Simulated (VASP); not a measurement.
# Interstitial B in a supercell of Ta2N, part 3 of 5

Aim: the formation energy and local structure of interstitial B in Ta2N. The start is a computed cell from the Materials Project.

VASP 6.6.1, plane waves and PAW; the level of theory is named at each step.

So far. Step 2 (Relaxing the host crystal): The run ended after 6 ionic steps, 0.004 eV below its first step, once forces and stress met EDIFFG = -0.02. Step 3 (The supercell without the defect): The host is treated as a metal, as its relaxation found a gap under 0.3 eV or none, and only the neutral defect is run.

### 4. Reference B

This step: PBE; plane waves and PAW (B) (VASP 6.6.1).

System of this step: B. It takes space group R-3m (No. 166, trigonal). Conventional cell: a = 4.898 Å, b = 4.898 Å, c = 12.524 Å, α = 90.00°, β = 90.00°, γ = 120.00°. B has 6 B at 1.67 to 1.80 Å nearest. B has 5 B at 1.77 to 1.80 Å nearest.

The reference for B is its crystal, relaxed at the cutoff of the large cell.

Input file INCAR:

```
SYSTEM = B
PREC = Normal
ENCUT = 400
EDIFF = 1E-05
NELM = 120
ISMEAR = 0
SIGMA = 0.1
LREAL = Auto
ALGO = Fast
GGA = PE
NBANDS = 30
LORBIT = 11
LWAVE = .FALSE.
LCHARG = .FALSE.
KPAR = 4
LASPH = .TRUE.
IBRION = 2
NSW = 25
ISIF = 3
EDIFFG = -0.02
POTIM = 0.4
```

Input file POSCAR:

```
B
1.0
    2.4491963929      1.4140441968      4.1747204365
   -2.4491963929      1.4140441968      4.1747204365
    0.0000000000     -2.8280883935      4.1747204365
B
12
Direct
    0.0099700400      0.6542851200      0.0099700400
    0.0099700400      0.0099700400      0.6542851200
    0.6542851200      0.0099700400      0.0099700400
    0.3457148800      0.9900299600      0.9900299600
    0.9900299600      0.3457148800      0.9900299600
    0.9900299600      0.9900299600      0.3457148800
    0.2205655700      0.6316348300      0.2205655700
    0.2205655700      0.2205655700      0.6316348300
    0.6316348300      0.2205655700      0.2205655700
    0.3683651700      0.7794344300      0.7794344300
    0.7794344300      0.3683651700      0.7794344300
    0.7794344300      0.7794344300      0.3683651700
```

Input file KPOINTS:

```
Automatic mesh
0
Gamma
7 7 7
0 0 0
```

Potentials, in the order of the species: B (PBE family, release 64).

Command:

```
$ mpirun -np 4 vasp_std
```

The log of the run:

```text
[banner, memory and clock lines left out]
running    4 mpi-ranks, on    1 nodes
 distrk:  each k-point on    1 cores,    4 groups
 distr:  one band on    1 cores,    1 groups

 POSCAR found type information on POSCAR B
 POSCAR found :  1 types and      12 ions
 LDA part: xc-table for (Slater+PW92), standard interpolation
 POSCAR, INCAR and KPOINTS ok, starting setup
 FFT: planning ... GRIDC
 FFT: planning ... GRID_SOFT
 FFT: planning ... GRID
 WAVECAR not read
 entering main loop
       N       E                     dE             d eps       ncg     rms          rms(c)
DAV:   1     0.473049534539E+02    0.47305E+02   -0.14242E+04  2640   0.893E+02
DAV:   2    -0.807856697844E+02   -0.12809E+03   -0.12229E+03  3356   0.188E+02
DAV:   3    -0.851158936210E+02   -0.43302E+01   -0.42970E+01  3472   0.314E+01
DAV:   4    -0.851459488949E+02   -0.30055E-01   -0.30026E-01  3450   0.274E+00
DAV:   5    -0.851462646584E+02   -0.31576E-03   -0.31573E-03  3420   0.273E-01    0.112E+01
RMM:   6    -0.812910784724E+02    0.38552E+01   -0.39885E+00  2640   0.705E+00    0.624E+00
RMM:   7    -0.804967867468E+02    0.79429E+00   -0.27221E+00  2640   0.594E+00    0.198E+00
RMM:   8    -0.804604935834E+02    0.36293E-01   -0.24959E-01  2640   0.232E+00    0.407E-01
RMM:   9    -0.804533744392E+02    0.71191E-02   -0.71521E-02  2643   0.986E-01    0.190E-01
RMM:  10    -0.804526880867E+02    0.68635E-03   -0.77324E-03  2640   0.409E-01    0.488E-02
RMM:  11    -0.804527679893E+02   -0.79903E-04   -0.10871E-03  2642   0.141E-01    0.208E-02
RMM:  12    -0.804527965642E+02   -0.28575E-04   -0.11592E-04  2564   0.475E-02    0.811E-03
RMM:  13    -0.804527970450E+02   -0.48086E-06   -0.32726E-05  2115   0.205E-02
   1 F= -.80452797E+02 E0= -.80452797E+02  d E =-.804528E+02
 curvature:   0.00 expect dE= 0.000E+00 dE for cont linesearch  0.000E+00
 trial: gam= 0.00000 g(F)=  0.439E-02 g(S)=  0.250E-02 ort = 0.000E+00 (trialstep = 0.100E+01)
 search vector abs. value=  0.689E-02
 bond charge predicted
       N       E                     dE             d eps       ncg     rms          rms(c)
DAV:   1    -0.804545448988E+02   -0.17483E-02   -0.17608E-01  3184   0.227E+00    0.131E-01
RMM:   2    -0.804545848633E+02   -0.39965E-04   -0.42072E-03  2640   0.344E-01    0.799E-02
RMM:   3    -0.804545180845E+02    0.66779E-04   -0.55533E-04  2640   0.114E-01    0.222E-02
RMM:   4    -0.804545155228E+02    0.25617E-05   -0.55590E-05  2448   0.367E-02
   2 F= -.80454516E+02 E0= -.80454516E+02  d E =-.171848E-02
[...]
3 F= -.80455069E+02 E0= -.80455069E+02  d E =-.227176E-02
 curvature:  -0.34 expect dE=-0.142E-03 dE for cont linesearch -0.240E-07
 trial: gam= 0.05772 g(F)=  0.190E-03 g(S)=  0.230E-03 ort = 0.221E-04 (trialstep = 0.933E+00)
 search vector abs. value=  0.445E-03
 bond charge predicted
       N       E                     dE             d eps       ncg     rms          rms(c)
DAV:   1    -0.804553612517E+02   -0.28945E-03   -0.99995E-03  3072   0.530E-01    0.360E-02
RMM:   2    -0.804553106008E+02    0.50651E-04   -0.26909E-04  2640   0.908E-02    0.178E-02
RMM:   3    -0.804553026366E+02    0.79643E-05   -0.64355E-05  2608   0.335E-02
   4 F= -.80455303E+02 E0= -.80455303E+02  d E =-.233831E-03
 trial-energy change:   -0.000234  1 .order   -0.000236   -0.000393   -0.000079
 step:   1.1688(harm=  1.1688)  dis= 0.00113  next Energy=   -80.455315 (dE=-0.246E-03)
 reached required accuracy - stopping structural energy minimisation
```

Run time: 35 s. Hardware: 4 MPI ranks of Intel Xeon Platinum 8259CL at 2.50GHz (Skylake/Cascade Lake), shared host; peak memory 0.73 GiB.

From OUTCAR (step 4):

```text
  LATTYP: Found a trigonal (rhomboedric) cell.
 ALAT       =     5.0424572070
 COS(alpha) =     0.5281621509

The static configuration has the point symmetry D_3d.

 Found     44 irreducible k-points:

   k-points           NKPTS =     44   k-points in BZ     NKDIM =     44   number of bands    NBANDS=     30

   dimension x,y,z NGX =    28 NGY =   28 NGZ =   28
   dimension x,y,z NGXF=    56 NGYF=   56 NGZF=   56

   ENCUT  =  400.0 eV  29.40 Ry    5.42 a.u.   8.22  8.22  8.22*2*pi/ulx,y,z

   NELECT =      36.0000    total number of electrons

 E-fermi :   6.3091

 k-point     1 :       0.0000    0.0000    0.0000
  band No.  band energies     occupation
    ...
     14       1.4747      2.00000
     15       4.5287      2.00000
     16       5.0642      2.00000
     17       5.0642      2.00000
     18       5.5466      2.00000
     19       7.4037      0.00000
     20      10.4374      0.00000
     21      10.4374      0.00000
     22      10.6288      0.00000
     23      10.6288      0.00000
    ...

 k-point     2 :       0.1429    0.0000    0.0000
  band No.  band energies     occupation
    ...
     14       2.0304      2.00000
     15       4.3245      2.00000
     16       4.7509      2.00000
     17       4.7612      2.00000
     18       5.2300      2.00000
     19       7.5851      0.00000
     20       9.5314      0.00000
     21       9.9180      0.00000
     22      11.1967      0.00000
     23      11.5424      0.00000
    ...

  Total       -0.0653904     -0.0653904      0.0070115      0.0000000      0.0000000      0.0000000
  in kB       -1.2045229     -1.2045229      0.1291557      0.0000000      0.0000000      0.0000000
  external PRESSURE =      -0.7599634 kB  Pullay stress =       0.0000000 kB

  energy-cutoff  :      400.00
  volume of cell :       86.98
      direct lattice vectors                 reciprocal lattice vectors
     2.450389233  1.414732883  4.181660162     0.204049215  0.117807869  0.079713157
    -2.450389233  1.414732883  4.181660162    -0.204049215  0.117807869  0.079713157
    -0.000000000 -2.829465767  4.181660162     0.000000000 -0.235615739  0.079713157

 POSITION                                       TOTAL-FORCE (eV/Angst)
 -----------------------------------------------------------------------------------
     -1.57785      0.91097      2.82072         0.011877     -0.006857     -0.006541
     -0.00000     -1.82195      2.82072         0.000000      0.013715     -0.006541
      1.57785      0.91097      2.82072        -0.011877     -0.006857     -0.006541
     -1.57785     -0.91097      9.72426         0.011877      0.006857      0.006541
      1.57785     -0.91097      9.72426        -0.011877      0.006857      0.006541
     -0.00000      1.82195      9.72426         0.000000     -0.013715      0.006541
     -1.00381      0.57955      4.48594         0.002978     -0.001720     -0.005282
     -0.00000     -1.15910      4.48594         0.000000      0.003439     -0.005282
      1.00381      0.57955      4.48594        -0.002978     -0.001720     -0.005282
     -1.00381     -0.57955      8.05904         0.002978      0.001720      0.005282
      1.00381     -0.57955      8.05904        -0.002978      0.001720      0.005282
     -0.00000      1.15910      8.05904         0.000000     -0.003439      0.005282
 -----------------------------------------------------------------------------------
    total drift:                               -0.000000     -0.000000      0.000000

  FREE ENERGIE OF THE ION-ELECTRON SYSTEM (eV)
  ---------------------------------------------------
  free  energy   TOTEN  =       -80.4553026366 eV

  energy  without entropy=      -80.4553026366  energy(sigma->0) =      -80.45530264

 total charge
# of ion       s       p       d       tot
------------------------------------------
    1        0.707   1.399   0.000   2.106
    2        0.707   1.399   0.000   2.106
    3        0.707   1.399   0.000   2.106
    4        0.707   1.399   0.000   2.106
    5        0.707   1.399   0.000   2.106
    6        0.707   1.399   0.000   2.106
    7        0.658   1.288   0.000   1.946
    8        0.658   1.288   0.000   1.946
    9        0.658   1.288   0.000   1.946
   10        0.658   1.288   0.000   1.946
   11        0.658   1.288   0.000   1.946
   12        0.658   1.288   0.000   1.946
--------------------------------------------------
tot          8.191  16.120   0.000  24.310

[... 2 parts as in an earlier step ...]

[... 7 further parts left out ...]
```

The gap is read on the k-mesh alone, so it is an upper bound where the band edges lie off the mesh.

The steps of the relaxation:

```tsv
step	energy less that of the first step (eV)	largest force (eV/Å)	pressure (GPa)	volume (Å³)
1	0.0000	0.1333	0.93	86.75
2	-0.0017	0.0562	-0.68	87.17
3	-0.0023	0.0252	-0.17	87.03
4	-0.0025	0.0152	-0.08	86.98
```

```tsv
conventional cell, symmetrised	before	after	change
a (Å)	4.898	4.901	+0.0 %
b (Å)	4.898	4.901	+0.0 %
c (Å)	12.524	12.545	+0.2 %
volume (Å³/atom)	7.23	7.25	+0.3 %
```

The relaxed structure:

```
B
1.0
     2.45039    1.41473    4.18166
    -2.45039    1.41473    4.18166
     0.00000   -2.82947    4.18166
B
12
Direct
  0.01021 0.65413 0.01021
  0.01021 0.01021 0.65413
  0.65413 0.01021 0.01021
  0.34587 0.98979 0.98979
  0.98979 0.34587 0.98979
  0.98979 0.98979 0.34587
  0.22104 0.63069 0.22104
  0.22104 0.22104 0.63069
  0.63069 0.22104 0.22104
  0.36931 0.77896 0.77896
  0.77896 0.36931 0.77896
  0.77896 0.77896 0.36931
```

Numbers from this step:

```
electronic cycles              : 23
electrons                      : 36
free energy (TOTEN)            : -80.4553 eV
Fermi energy                   : 6.309 eV
metallic                       : no
gap on the k-mesh              : 1.467 eV
least direct gap on the k-mesh : 1.849 eV
```

The run ended after 4 ionic steps, 0.003 eV below its first step, once forces and stress met EDIFFG = -0.02.

Energy at zero smearing: -80.45530 eV.

### 5. Relaxing the atoms

This step: PBE; plane waves and PAW (N) (VASP 6.6.1).

System of this step: N2. The cell holds 2 atoms: 2 N. Cell: a = 11.000 Å, b = 11.500 Å, c = 14.000 Å, α = 90.0°, β = 90.0°, γ = 90.0°. Vacuum lies along a, b and c.

N is not exchanged here; its energy serves the host's formation enthalpy.

Input file INCAR:

```
SYSTEM = N
PREC = Normal
ENCUT = 400
EDIFF = 1E-05
NELM = 120
ISMEAR = 0
SIGMA = 0.01
LREAL = Auto
ALGO = Fast
GGA = PE
NBANDS = 11
LORBIT = 11
LWAVE = .FALSE.
LCHARG = .FALSE.
NCORE = 4
LASPH = .TRUE.
IBRION = 2
NSW = 20
ISIF = 2
EDIFFG = -0.03
POTIM = 0.4
MAXMIX = 40
ISYM = 0
```

Input file POSCAR:

```
N
1.0
   11.0000000000      0.0000000000      0.0000000000
    0.0000000000     11.5000000000      0.0000000000
    0.0000000000      0.0000000000     14.0000000000
N
2
Direct
    0.5000000000      0.5000000000      0.4607142900
    0.5000000000      0.5000000000      0.5392857100
```

Input file KPOINTS:

```
Automatic mesh
0
Gamma
1 1 1
0 0 0
```

Potentials, in the order of the species: N (PBE family, release 64).

Command:

```
$ mpirun -np 4 vasp_gam
```

The log of the run:

```text
[banner, memory and clock lines left out]
running    4 mpi-ranks, on    1 nodes
 distrk:  each k-point on    4 cores,    1 groups
 distr:  one band on    4 cores,    1 groups

 POSCAR found type information on POSCAR N
 POSCAR found :  1 types and       2 ions
|                                                                             |
|               ----> ADVICE to this user running VASP <----                  |
|                                                                             |
|     You have a (more or less) 'small supercell' and for smaller cells       |
|     it is recommended to use the reciprocal-space projection scheme!        |
|     The real-space optimization is not efficient for small cells and it     |
|     is also less accurate ...                                               |
|     Therefore, set LREAL=.FALSE. in the INCAR file.                         |
|                                                                             |

 LDA part: xc-table for (Slater+PW92), standard interpolation
 POSCAR, INCAR and KPOINTS ok, starting setup
 FFT: planning ... GRIDC
 FFT: planning ... GRID_SOFT
 FFT: planning ... GRID
 WAVECAR not read
 entering main loop
       N       E                     dE             d eps       ncg     rms          rms(c)
DAV:   1     0.100293102765E+03    0.10029E+03   -0.21288E+03    30   0.391E+02
DAV:   2     0.123954945239E+02   -0.87898E+02   -0.87653E+02    44   0.740E+01
DAV:   3    -0.154169259291E+02   -0.27812E+02   -0.27793E+02    28   0.765E+01
DAV:   4    -0.174750083209E+02   -0.20581E+01   -0.20563E+01    41   0.263E+01
DAV:   5    -0.174769649845E+02   -0.19567E-02   -0.19566E-02    28   0.782E-01    0.804E+00
RMM:   6    -0.167618674970E+02    0.71510E+00   -0.88830E-01    22   0.603E+00    0.457E+00
RMM:   7    -0.166079103270E+02    0.15396E+00   -0.11979E+00    22   0.673E+00    0.118E+00
RMM:   8    -0.166042260832E+02    0.36842E-02   -0.21533E-01    22   0.327E+00    0.505E-01
RMM:   9    -0.165963736871E+02    0.78524E-02   -0.25764E-02    22   0.120E+00    0.638E-02
RMM:  10    -0.165983668063E+02   -0.19931E-02   -0.92650E-03    22   0.581E-01    0.121E-01
RMM:  11    -0.165992294976E+02   -0.86269E-03   -0.15995E-03    22   0.295E-01    0.198E-02
RMM:  12    -0.165995140366E+02   -0.28454E-03   -0.16074E-04    22   0.850E-02    0.147E-02
RMM:  13    -0.166005020135E+02   -0.98798E-03   -0.15860E-04    21   0.622E-02    0.689E-03
RMM:  14    -0.166007729497E+02   -0.27094E-03   -0.11607E-04    21   0.386E-02    0.513E-03
RMM:  15    -0.166010904238E+02   -0.31747E-03   -0.81501E-05    21   0.452E-02    0.155E-02
RMM:  16    -0.166011193106E+02   -0.28887E-04   -0.25112E-05    18   0.285E-02    0.511E-03
RMM:  17    -0.166011675604E+02   -0.48250E-04   -0.17423E-05    18   0.243E-02    0.449E-03
RMM:  18    -0.166011787030E+02   -0.11143E-04   -0.17026E-06    17   0.846E-03    0.480E-03
RMM:  19    -0.166011845952E+02   -0.58923E-05   -0.14710E-06    17   0.765E-03
   1 F= -.16601185E+02 E0= -.16601185E+02  d E =-.166012E+02
 curvature:   0.00 expect dE= 0.000E+00 dE for cont linesearch  0.000E+00
 trial: gam= 0.00000 g(F)=  0.599E+00 g(S)=  0.000E+00 ort = 0.000E+00 (trialstep = 0.100E+01)
 search vector abs. value=  0.599E+00
 bond charge predicted
       N       E                     dE             d eps       ncg     rms          rms(c)
DAV:   1    -0.150272867521E+02    0.15739E+01   -0.11817E+02    22   0.868E+01    0.428E+00
RMM:   2    -0.148286432152E+02    0.19864E+00   -0.10768E+00    22   0.825E+00    0.198E+00
RMM:   3    -0.148550985479E+02   -0.26455E-01   -0.17949E-01    22   0.336E+00    0.237E+00
RMM:   4    -0.147821416622E+02    0.72957E-01   -0.47726E-01    22   0.438E+00    0.421E-01
RMM:   5    -0.147928880403E+02   -0.10746E-01   -0.80521E-02    22   0.194E+00    0.172E-01
RMM:   6    -0.147974206105E+02   -0.45326E-02   -0.36959E-02    22   0.112E+00    0.124E-01
RMM:   7    -0.147981240261E+02   -0.70342E-03   -0.38726E-03    22   0.435E-01    0.513E-02
RMM:   8    -0.147985441071E+02   -0.42008E-03   -0.13881E-03    23   0.172E-01    0.639E-02
RMM:   9    -0.147985815620E+02   -0.37455E-04   -0.10226E-04    22   0.678E-02    0.441E-02
RMM:  10    -0.147986561258E+02   -0.74564E-04   -0.20225E-04    22   0.828E-02    0.106E-02
RMM:  11    -0.147987433455E+02   -0.87220E-04   -0.31824E-05    20   0.339E-02    0.243E-03
RMM:  12    -0.147987580810E+02   -0.14736E-04   -0.87496E-06    17   0.164E-02    0.460E-03
RMM:  13    -0.147987745012E+02   -0.16420E-04   -0.11215E-05    17   0.207E-02    0.444E-03
RMM:  14    -0.147987780011E+02   -0.34999E-05   -0.48949E-06    17   0.136E-02
   2 F= -.14798778E+02 E0= -.14798778E+02  d E =0.180241E+01
[...]
3 F= -.16624447E+02 E0= -.16624447E+02  d E =-.232629E-01
[...]
4 F= -.16624699E+02 E0= -.16624699E+02  d E =-.235148E-01
 curvature:  -0.04 expect dE=-0.410E-05 dE for cont linesearch -0.410E-05
 ZBRENT: interpolating
 opt :   0.0793  next Energy=   -16.624704 (dE=-0.235E-01)
 bond charge predicted
       N       E                     dE             d eps       ncg     rms          rms(c)
DAV:   1    -0.166246994194E+02   -0.38800E-05   -0.30681E-04    22   0.145E-01    0.101E-02
RMM:   2    -0.166246965863E+02    0.28332E-05   -0.14895E-05    17   0.251E-02
   5 F= -.16624697E+02 E0= -.16624697E+02  d E =-.235120E-01
 curvature:  -0.05 expect dE=-0.260E-05 dE for cont linesearch -0.260E-05
 trial: gam=-0.00953 g(F)=  0.555E-04 g(S)=  0.000E+00 ort = 0.577E-02 (trialstep = 0.816E+00)
 search vector abs. value=  0.524E-08
 reached required accuracy - stopping structural energy minimisation
```

It took 19 s on 4 MPI ranks; peak memory 0.86 GiB; 72 s of CPU time.

From OUTCAR (step 5):

```text
   k-points           NKPTS =      1   k-points in BZ     NKDIM =      1   number of bands    NBANDS=     11

   ENCUT  =  400.0 eV  29.40 Ry    5.42 a.u.  17.94 18.75 22.83*2*pi/ulx,y,z

   NELECT =      10.0000    total number of electrons

 E-fermi : -10.0575

 k-point     1 :       0.0000    0.0000    0.0000
  band No.  band energies     occupation
      1     -28.0856      2.00000
      2     -13.5228      2.00000
      3     -11.4466      2.00000
      4     -11.4456      2.00000
      5     -10.1176      2.00000
      6      -2.1005      0.00000
      7      -2.0995      0.00000
      8      -0.1861      0.00000
      9       0.5838      0.00000
     10       0.6215      0.00000
    ...

  Total       -1.0435699     -1.0054026     -1.1981599      0.0000055     -0.0000001      0.0000095
  in kB       -0.9440904     -0.9095615     -1.0839439      0.0000050     -0.0000001      0.0000086
  external PRESSURE =      -0.9791986 kB  Pullay stress =       0.0000000 kB

 POSITION                                       TOTAL-FORCE (eV/Angst)
 -----------------------------------------------------------------------------------
      5.50000      5.75000      6.44147         0.000003      0.000001     -0.026811
      5.50000      5.75000      7.55853        -0.000003     -0.000001      0.026811
 -----------------------------------------------------------------------------------
    total drift:                               -0.000001     -0.000002      0.000014

  FREE ENERGIE OF THE ION-ELECTRON SYSTEM (eV)
  ---------------------------------------------------
  free  energy   TOTEN  =       -16.6246965863 eV

  energy  without entropy=      -16.6246965863  energy(sigma->0) =      -16.62469659

[... 1 part as in an earlier step ...]

[... 7 further parts left out ...]
```

The steps of the relaxation:

```tsv
step	energy less that of the first step (eV)	largest force (eV/Å)
1	0.0000	2.7863
2	1.8024	14.2906
3	-0.0233	0.2640
4	-0.0235	0.0362
5	-0.0235	0.0268
```

The relaxed structure:

```
N
1.0
    11.00000    0.00000    0.00000
     0.00000   11.50000    0.00000
     0.00000    0.00000   14.00000
N
2
Direct
  0.50000 0.50000 0.46011
  0.50000 0.50000 0.53989
```

Numbers from this step:

```yaml
electronic_cycles: 48
electrons: 10
free_energy_toten: -16.62 eV
gap_between_the_highest_filled_and_lowest_empty_level: 8.017 eV
```

The run ended after 5 ionic steps, 0.024 eV below its first step, once the forces on the free atoms met EDIFFG = -0.03.

Energy at zero smearing: -16.62470 eV.

(Part 3 of 5 ends here.)

[Lines on the potential files, build, host, timing and source positions are cut from VASP's logs without a mark.]

[Logs are printed without paths, hosts, clocks, repeated set-up lines and the standing remarks that a program may print on its own settings, such as how far it seeks lower states.]

[Hosts, paths, dates, database ids (printed as entryN), source tags and the programs' standing remarks are cut or masked in the printed files.]

[Runs that stopped without an error message from VASP are left out.]

[In band tables of VASP the shares of atoms and orbitals are scaled to a sum of 1 inside the atoms' spheres.]
